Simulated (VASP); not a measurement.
# Tl4SnSe3 (P1) in VASP: notebook

One crystal, Tl4SnSe3, is run at these levels: PBEsol; tasks: single point.

Program: VASP 6.6.1. These are calculated values, not measurements. Logs are shortened: lines on timing, memory, paths and dates and some standing lists are left out, and cuts for length are marked.

**1. The crystal as given**

The typed cell holds 32 atoms: a = 7.401 Å, b = 8.629 Å, c = 10.616 Å, α = 90.00°, β = 90.00°, γ = 90.00°.

The cell comes from a database or a generator and needn't be the stable form of this composition.

**2. Single point, PBEsol**

Input file INCAR:

```
  PREC = Accurate
  ENCUT = 520
  EDIFF = 1E-6
  ISMEAR = -1
  SIGMA = 0.05
  LREAL = Auto
  LASPH = True
  NELM = 80
  ALGO = Normal
  ISIF = 2
  LWAVE = False
  LCHARG = False
  GGA = PS
  NBANDS = 190
```

Input file KPOINTS:

```
regular mesh
0
Gamma
  1 1 1
```

Input file POSCAR:

```
Tl4SnSe3
1.0
    7.4014250000      0.0000000000      0.0000000000
    0.0000000000      8.6292330000      0.0000000000
    0.0000000000      0.0000000000     10.6155360000
Tl Sn Se
16 4 12
Direct
    0.1489983348      0.6819841346      0.3234787202
    0.9094059590      0.2919726469      0.3481218471
    0.3501217671      0.1020600556      0.3225743853
    0.6828009471      0.8232017840      0.3400676141
    0.4071918583      0.8463904034      0.1514384201
    0.6994328795      0.1498858589      0.1568550095
    0.1474445799      0.3433793015      0.1465305190
    0.8449994427      0.6340656232      0.1699396055
    0.6644801508      0.1345890185      0.8385539835
    0.3913705807      0.8227961859      0.8304809102
    0.8864103872      0.6951486882      0.7896633764
    0.1871531496      0.3614226201      0.8564899596
    0.8761150724      0.3186841751      0.6625006971
    0.2048254221      0.6338917955      0.6320641746
    0.6768966787      0.8699962094      0.6290591450
    0.3541750406      0.1336387602      0.6780533738
    0.0613935830     -0.0642351412      0.0043521118
    0.0105655330      0.0368283021      0.5082268102
    0.5084561419      0.4912603472      0.4895654821
    0.5471243713      0.5267907356     -0.0025340218
    0.0152808412      0.0056204300      0.7788961386
   -0.0091739091     -0.0284382169      0.2887937076
    0.3610791165      0.8430529110      0.4938704932
    0.2084868792      0.6537545110     -0.0025246017
    0.2197549796      0.3445845071      0.4879169549
    0.3305309451      0.1409163480     -0.0022985179
    0.4907838693      0.4370956260      0.2612209124
    0.5338296342      0.4727303110      0.7549030025
    0.8416622475      0.3539943817     -0.0271300479
    0.6372151309      0.1518443180      0.4740693263
    0.7123493111      0.8738435965     -0.0213178119
    0.8253140443      0.6089069562      0.4918734202
```

Potentials or basis: VASP PAW PBE potentials, release 64 (Tl_d, Sn_d, Se).

Launch:

```bash
cat potpaw_PBE.64/Tl_d/POTCAR potpaw_PBE.64/Sn_d/POTCAR potpaw_PBE.64/Se/POTCAR > POTCAR
mpirun -np 1 vasp_gam > vasp.out
```

OUTCAR:

```text
PREC = Accurate
   ENCUT = 520
   EDIFF = 1E-6
   ISMEAR = -1
   LREAL = Auto
   LASPH = True
   NELM = 80
   ISIF = 2
   GGA = PS

 ion  position               nearest neighbor table
   1  0.149  0.682  0.323-  23 2.77  22 2.78   8 2.81   5 3.00  32 3.05  14 3.33  27 3.36  25 3.43
                             7 3.47  19 3.59   4 3.66  18 3.78   2 3.81   3 3.92   4 4.14
   2  0.909  0.292  0.348-  30 2.70  25 2.77   7 2.81   6 2.84  18 2.88  22 2.90  32 3.19  13 3.35
                             8 3.54   3 3.66  19 3.74   1 3.81
   3  0.350  0.102  0.323-  30 2.70  23 2.88   5 2.89  25 2.90  22 2.91  27 3.14   6 3.15   7 3.17
                            18 3.24   4 3.45   2 3.66  16 3.78   1 3.92
   4  0.683  0.823  0.340-  32 2.67  22 2.67   8 2.71   5 2.87  23 2.89  15 3.09  30 3.19   6 3.43
                             3 3.45  19 3.52  18 3.53   1 3.66   1 4.14
   5  0.407  0.846  0.151-  24 2.76   4 2.87   3 2.89  31 2.92   1 3.00  26 3.07  17 3.10  20 3.37
                             6 3.40  10 3.42   8 3.73
   6  0.699  0.150  0.157-  29 2.83   2 2.84  22 3.00  31 3.04  27 3.12   3 3.15  26 3.21   9 3.39
                             5 3.40  30 3.40   4 3.43  17 3.63   7 3.71  20 3.84
   7  0.147  0.343  0.147-  26 2.72   2 2.81  29 2.92  27 2.93  12 3.10  24 3.14   3 3.17   8 3.37
                             1 3.47  20 3.71   6 3.71  17 3.88
   8  0.845  0.634  0.170-   4 2.71   1 2.81  20 3.01  31 3.06  29 3.20  24 3.26  27 3.27  22 3.35
                             7 3.37  32 3.43  17 3.53   2 3.54   5 3.73  11 4.08
   9  0.664  0.135  0.839-  29 2.71  31 2.72  16 2.86  21 2.90  13 2.91  26 2.99  15 3.19  28 3.20
                            10 3.37   6 3.39  17 3.83  20 3.88  12 4.04
  10  0.391  0.823  0.830-  24 2.67  31 2.88  14 3.00  15 3.03  16 3.14  17 3.21  21 3.25  28 3.30
[... 29 lines left out ...]
  25  0.220  0.345  0.488-  19 2.48   2 2.77  16 2.89   3 2.90  14 2.93  18 3.08  13 3.15   1 3.43

  26  0.331  0.141  0.998-  12 2.64  17 2.67   7 2.72   9 2.99   5 3.07   6 3.21  10 3.30  16 3.40

  27  0.491  0.437  0.261-  19 2.47   7 2.93  20 2.93   6 3.12   3 3.14   8 3.27   1 3.36
  28  0.534  0.473  0.755-  20 2.62  19 2.83  12 2.94  13 3.02  14 3.09   9 3.20  11 3.26  10 3.30
                            16 3.32
  29  0.842  0.354  0.973-  20 2.65   9 2.71   6 2.83  12 2.84   7 2.92   8 3.20  13 3.32
  30  0.637  0.152  0.474-   3 2.70   2 2.70  15 2.95  18 2.96  16 3.02  13 3.03  19 3.08   4 3.19
                             6 3.40
  31  0.712  0.874  0.979-  17 2.65   9 2.72  11 2.84  10 2.88   5 2.92   6 3.04   8 3.06  20 3.24

  32  0.825  0.609  0.492-  19 2.56   4 2.67  15 2.90   1 3.05  13 3.11  14 3.19   2 3.19  11 3.28
                             8 3.43

  LATTYP: Found a simple orthorhombic cell.
 ALAT       =     7.4014250000
 B/A-ratio  =     1.1658880553
 C/A-ratio  =     1.4342557008

  Lattice vectors:

 A1 = (   7.4014250000,   0.0000000000,   0.0000000000)
 A2 = (   0.0000000000,   8.6292330000,   0.0000000000)
 A3 = (   0.0000000000,   0.0000000000,  10.6155360000)

Analysis of symmetry for initial positions (statically):
=====================================================================
 Subroutine PRICEL returns:
 Original cell was already a primitive cell.

 Routine SETGRP: Setting up the symmetry group for a
 simple orthorhombic supercell.

 Subroutine GETGRP returns: Found  1 space group operations
 (whereof  1 operations were pure point group operations)
 out of a pool of  8 trial point group operations.

The static configuration has the point symmetry C_1 .

Analysis of symmetry for dynamics (positions and initial velocities):
=====================================================================
 Subroutine PRICEL returns:
 Original cell was already a primitive cell.

 Routine SETGRP: Setting up the symmetry group for a
 simple orthorhombic supercell.

 Subroutine GETGRP returns: Found  1 space group operations
 (whereof  1 operations were pure point group operations)
 out of a pool of  8 trial point group operations.

The dynamic configuration has the point symmetry C_1 .

 Subroutine INISYM returns: Found  1 space group operations
 (whereof  1 operations are pure point group operations),
 and found     1 'primitive' translations

----------------------------------------------------------------------------------------

                                     Primitive cell

  volume of cell :     677.9996

  direct lattice vectors                    reciprocal lattice vectors
[... 73 lines left out ...]
                31          31
                32          32

----------------------------------------------------------------------------------------

 KPOINTS: regular mesh

Automatic generation of k-mesh.
 Grid dimensions read from file:
 generate k-points for:    1    1    1

 Generating k-lattice:

  Cartesian coordinates                     Fractional coordinates (reciprocal lattice)
     0.135109118  0.000000000  0.000000000     1.000000000  0.000000000  0.000000000
     0.000000000  0.115885155  0.000000000     0.000000000  1.000000000  0.000000000
     0.000000000  0.000000000  0.094201555     0.000000000  0.000000000  1.000000000

  Length of vectors
     0.135109118  0.115885155  0.094201555

  Shift w.r.t. Gamma in fractional coordinates (k-lattice)
     0.000000000  0.000000000  0.000000000

 Subroutine IBZKPT returns following result:
 ===========================================

 Found      1 irreducible k-points:

 Following reciprocal coordinates:
            Coordinates               Weight
  0.000000  0.000000  0.000000      1.000000
   k-points           NKPTS =      1   k-points in BZ     NKDIM =      1   number of bands    NBANDS=    190
   number of dos      NEDOS =    301   number of ions     NIONS =     32
   total plane-waves  NPLWV = 286720
   dimension x,y,z NGX =    56 NGY =   64 NGZ =   80
   dimension x,y,z NGXF=   112 NGYF=  128 NGZF=  160
   ions per type =              16   4  12
   NGX,Y,Z   is equivalent  to a cutoff of  12.58, 12.33, 12.53 a.u.
   NGXF,Y,Z  is equivalent  to a cutoff of  25.16, 24.66, 25.06 a.u.
 SYSTEM =  unknown system
   PREC   = accura    normal or accurate (medium, high low for compatibility)
   ISTART =      0    job   : 0-new  1-cont  2-samecut
   ICHARG =      2    charge: 1-file 2-atom 10-const
   ISPIN  =      1    spin polarized calculation?
   LNONCOLLINEAR =      F non collinear calculations
   LSORBIT =      F    spin-orbit coupling
   LASPH  =      T    aspherical Exc in radial PAW
   ENCUT  =  520.0 eV  38.22 Ry    6.18 a.u.  13.76 16.04 19.74*2*pi/ulx,y,z
   NELM   =     80;   NELMIN=  2; NELMDL= -5     # of ELM steps
   EDIFF  = 0.1E-05   stopping-criterion for ELM
   LREAL  =      T    real-space projection
   EDIFFG = 0.1E-04   stopping-criterion for IOM
   NSW    =      0    number of steps for IOM
   IBRION =     -1    ionic relax: 0-MD 1-quasi-New 2-CG
   NFREE  =      0    steps in history (QN), initial steepest desc. (CG)
   ISIF   =      2    stress and relaxation
   ISYM   =      2    0-nonsym 1-usesym 2-fastsym
   POTIM  = 0.5000    time-step for ionic-motion
   TEBEG  =    0.0;   TEEND  =   0.0 temperature during run
   PSTRESS=    0.0 pullay stress
   NELECT =     336.0000    total number of electrons
   NUPDOWN=      -1.0000    fix difference up-down
   EMIN   =  10.00;   EMAX   =-10.00  energy-range for DOS
   EFERMI =   0.00;   METHOD = LEGACY
   ISMEAR =    -1;   SIGMA  =   0.05  broadening in eV -4-tet -1-fermi 0-gaus
   EFERMI_NEDOS =   21; number of points for ismear=-14 and -15
   IALGO  =     38    algorithm
   IMIX   =      4    mixing-type and parameters
     AMIX     =   0.40;   BMIX     =  1.00
     AMIX_MAG =   1.60;   BMIX_MAG =  1.00
  volume/ion in A,a.u.               =      21.19       142.98
  Fermi-wavevector in a.u.,A,eV,Ry     =   1.295522  2.448181 22.835706  1.678377
  Thomas-Fermi vector in A             =   2.427036
   LORBIT       =      0    0 simple, 1 ext, 2 COOP (PROOUT), +10 PAW based schemes
   GGA     = PS    functional components
   LHFCALC =     F    Hartree Fock is set to
   AEXX    =    0.0000 exact exchange contribution
   IVDW    =     0    specifies the selected vdW correction
   LEPSILON=     F    determine dielectric tensor
   LRPA    =     F    only Hartree local field effects (RPA)
 non-spin polarized calculation
  energy-cutoff  :      520.00
  volume of cell :      678.00
 maximum number of plane-waves:      9129
 NGX is ok and might be reduce to    54
   NGX = 27   NGY = 33   NGZ = 39

 number of electron     335.9999996 magnetization

 Free energy of the ion-electron system (eV)
  ---------------------------------------------------
  ext. energy  EPLUGINS =         0.00000000
  ---------------------------------------------------
  free energy    TOTEN  =       -98.63916640 eV

  energy without entropy =      -98.62110957  energy(sigma->0) =      -98.63013798

 E-fermi :   8.3850     XC(G=0): -11.2840

 val. band max:        8.1694465749   @ k =   0.0000   0.0000   0.0000
 cond. band min:       8.5900196411   @ k =   0.0000   0.0000   0.0000
 fundamental gap:      0.4205730661
 Fermi energy:         8.3849815512

 k-point     1 :       0.0000    0.0000    0.0000
  band No.  band energies     occupation
      1     -13.7251      2.00000
      2     -13.6575      2.00000
      3     -13.6209      2.00000
      4     -13.6100      2.00000
      5     -13.5983      2.00000
      6     -13.5688      2.00000
[... 172 lines left out ...]
    179      10.5129      0.00000
    180      10.6751      0.00000
 [bands above 180 left out]

------------------------ aborting loop because EDIFF is reached ----------------------------------------

  FORCE on cell =-STRESS in cart. coord.  units (eV):
  Direction    XX          YY          ZZ          XY          YZ          ZX
  --------------------------------------------------------------------------------------
  -------------------------------------------------------------------------------------
  Total       91.8495492     94.6606320     86.2029640      5.2450080     -0.3299151     -0.9420318
  in kB      217.0491781    223.6920328    203.7057628     12.3944503     -0.7796206     -2.2261103
  external PRESSURE =     214.8156579 kB  Pullay stress =       0.0000000 kB

 VOLUME and BASIS-vectors are now :
 -----------------------------------------------------------------------------
  energy-cutoff  :      520.00
  volume of cell :      678.00
      direct lattice vectors                 reciprocal lattice vectors
     7.401425000  0.000000000  0.000000000     0.135109118  0.000000000  0.000000000
     0.000000000  8.629233000  0.000000000     0.000000000  0.115885155  0.000000000
     0.000000000  0.000000000 10.615536000     0.000000000  0.000000000  0.094201555

 POSITION                                       TOTAL-FORCE (eV/Angst)
 -----------------------------------------------------------------------------------
      1.10280      5.88500      3.43390         0.645510     -1.361699      0.039190
      6.73090      2.51950      3.69550        -0.314227      2.098866      0.123964
      2.59140      0.88070      3.42430        -0.496518      0.955306     -0.396442
      5.05370      7.10360      3.61000        -1.090545      0.761710      0.304743
      3.01380      7.30370      1.60760         0.455934     -0.142006      0.073896
      5.17680      1.29340      1.66510        -0.505491     -0.253968     -0.615630
[... 24 lines left out ...]
      5.27240      7.54060     10.38924        -0.756449     -0.524743      0.683817
      6.10850      5.25440      5.22150         1.276170     -0.917406      0.084122
 -----------------------------------------------------------------------------------
    total drift:                                0.002212     -0.010203      0.017135

  FREE ENERGIE OF THE ION-ELECTRON SYSTEM (eV)
  ---------------------------------------------------
  free  energy   TOTEN  =       -98.6391664011 eV

  energy  without entropy=      -98.6211095689  energy(sigma->0) =      -98.63013798
```

Run time: 2.3 min. Hardware: 1 thread of Intel Xeon Platinum 8488C (Sapphire Rapids), shared host; peak memory 0.59 GiB.

What came out:

```yaml
Free_energy: -98.6392 eV
Pressure: 21.5 GPa
Largest_force: 2.265 eV/Å
Band_gap_on_the_k_mesh: 0.42 eV, direct
```

Forces in eV/Å, atoms in the order of the input:
```
Tl   0.646 -1.362  0.039
Tl  -0.314  2.099  0.124
Tl  -0.497  0.955 -0.396
Tl  -1.091  0.762  0.305
Tl   0.456 -0.142  0.074
Tl  -0.505 -0.254 -0.616
Tl   0.246  0.349  0.589
Tl   0.122 -1.349 -1.229
Tl  -0.108  0.053  0.334
Tl   0.350  0.157 -0.807
Tl   0.216 -1.619  0.912
Tl  -0.430  0.975 -1.021
Tl   0.252  0.582 -0.215
Tl  -1.231 -0.648  1.310
Tl  -0.176  0.611 -0.046
Tl  -0.197  0.573 -0.883
Sn   0.079  1.001  1.267
Sn   0.132 -0.132  1.983
Sn   1.249 -0.287  0.900
Sn   0.410  0.145  0.533
Se   0.572 -0.163  0.419
Se   0.763 -0.381 -2.052
Se  -0.074  0.528 -0.457
Se  -1.944 -1.151 -0.155
Se  -1.324  0.043  0.289
Se   0.976 -1.047 -0.396
Se   0.380  0.551 -1.194
Se   0.062  0.209 -0.921
Se   0.414  0.021 -0.018
Se   0.047  0.362  0.558
Se  -0.756 -0.525  0.684
Se   1.276 -0.917  0.084
```

Stress tensor (GPa, compression positive):
```
21.70  1.24 -0.22
 1.24 22.37 -0.08
-0.22 -0.08 20.37
```

Caveat: the k mesh is coarse (spacing up to 0.85 Å⁻¹), so the values aren't converged; so large a pressure means that the cell lies far from this level's equilibrium, or that cutoff or potentials fall short; the potentials were made for another functional, which shifts forces and pressure; spin-orbit coupling is left out, which as a rule narrows the gap of such compounds by several tenths of an eV; an odd mesh through Γ misses points on the zone boundary, where band edges often lie.

**3. Single point, PBEsol**

This run uses another cell than the first one, of 21.61 Å³/atom, 1.020 times its volume.

Input file INCAR:

```
ALGO = Normal
EDIFF = 1E-6
ENCUT = 520
GGA = PS
ISIF = 2
ISMEAR = -1
LASPH = T
LCHARG = F
LREAL = Auto
LWAVE = F
NBANDS = 190
NELM = 100
PREC = Accurate
SIGMA = 0.05
```

Input file KPOINTS:

```
k-points
0
Gamma
  1 1 1
```

Input file POSCAR:

```
Tl4SnSe3
1.0
    7.5743420000      0.0000000000      0.0000000000
    0.0000000000      8.0975010000      0.0000000000
    0.0000000000      0.0000000000     11.2770470000
Tl Sn Se
16 4 12
Direct
    0.1674732934      0.6524235070      0.3380760939
    0.8634809466      0.3440567652      0.3385815453
    0.3746728099      0.1293855969      0.3251649124
    0.6636748116      0.8098547935      0.3373755559
    0.3761118788      0.8513367272      0.1491525219
    0.6683088775      0.1484779069      0.1711618299
    0.1593669787      0.3394133573      0.1580644295
    0.8550577727      0.6476689537      0.1458892563
    0.6779334759      0.1269033496      0.8466046120
    0.4081410636      0.8047544545      0.8297296269
    0.8523116595      0.6591663280      0.8310242921
    0.1533466537      0.3681259193      0.8531045406
    0.8476775936      0.3404754133      0.6653780906
    0.1650308370      0.6293670109      0.6412671686
    0.6793329374      0.8740968356      0.6388197194
    0.3370589815      0.1459956596      0.6585323268
    0.0326100934      0.0082865072      0.0070763206
   -0.0281344571      0.0158073460      0.5212712158
    0.5107242319      0.4812101907      0.4902790598
    0.5143417078      0.5096016660     -0.0005852596
    0.0262465043     -0.0146464940      0.7672309958
   -0.0083703641     -0.0255881413      0.2704786102
    0.3370457790      0.8665265988      0.4823337173
    0.1270077322      0.6657115572     -0.0267977956
    0.1485805632      0.3421919923      0.4871044698
    0.3307085949      0.1562951335     -0.0158197443
    0.5418160416      0.4818400146      0.2504201676
    0.5113579503      0.4863105296      0.7460197692
    0.8208897882      0.3650014986      0.0020750113
    0.6152613653      0.1508243099      0.4821741011
    0.6940536881      0.8756899196      0.0040258766
    0.8454727817      0.6048656246      0.5106212646
```

Potentials or basis: VASP PAW PBE potentials, release 64 (Tl_d, Sn_d, Se).

Launch:

```bash
cat potpaw_PBE.64/Tl_d/POTCAR potpaw_PBE.64/Sn_d/POTCAR potpaw_PBE.64/Se/POTCAR > POTCAR
mpirun -np 1 vasp_gam > vasp.out
```

Wall time 2.4 min (1 thread of Intel Xeon Platinum 8488C (Sapphire Rapids), shared host); peak memory 0.57 GiB.

The run converged. Its results:

| Quantity | Value |
| --- | --- |
| Free energy | -100.0467 eV |
| Pressure | 18.2 GPa |
| Largest force | 2.601 eV/Å |
| Band gap on the k mesh | 0.05 eV, direct |

Forces in eV/Å, atoms in the order of the input:
```
Tl  -0.136 -0.138 -0.261
Tl   0.014 -0.362  0.261
Tl  -2.296  0.562 -0.034
Tl   0.174 -0.012  0.870
Tl  -0.668 -0.775 -0.506
Tl   0.667 -0.109 -1.112
Tl   0.211  0.432  0.079
Tl   0.486  0.047  0.303
Tl  -0.374  0.700 -0.209
Tl  -0.732  0.417  0.250
Tl  -1.085  0.426 -0.475
Tl  -0.079  0.017 -0.888
Tl  -0.132 -0.832  0.001
Tl   0.574  0.618  0.382
Tl  -0.642 -0.773  0.050
Tl  -0.037  0.665  0.454
Sn  -0.467 -0.692  0.149
Sn   0.892  0.332 -1.342
Sn  -0.544 -0.091  0.325
Sn  -0.760  0.255  0.169
Se   0.410 -0.286  0.670
Se   0.405 -0.009  0.353
Se  -0.576 -0.708  0.605
Se   1.773  0.591  1.263
Se   1.433 -0.726 -0.298
Se   1.504 -0.673 -0.396
Se  -1.195  0.308  0.016
Se  -0.045 -0.324 -0.111
Se   0.296 -0.572 -0.627
Se   2.182  1.128  0.853
Se  -0.205 -0.167 -0.078
Se  -1.049  0.750 -0.717
```

Stress tensor (GPa, compression positive):
```
18.33  0.79  1.05
 0.79 20.11 -0.64
 1.05 -0.64 16.09
```

Levels at points of the mesh, in eV from the valence-band top:
```tsv
k point	band 166	band 167	band 168	band 169	band 170	band 171
(0.00, 0.00, 0.00)	-0.35	-0.08	0.00	0.05	0.51	0.77
```

Caveat: the k mesh is coarse (spacing up to 0.83 Å⁻¹), so the values aren't converged; so large a pressure means that the cell lies far from this level's equilibrium, or that cutoff or potentials fall short; the potentials were made for another functional, which shifts forces and pressure; spin-orbit coupling is left out, which as a rule narrows the gap of such compounds by several tenths of an eV; an odd mesh through Γ misses points on the zone boundary, where band edges often lie.
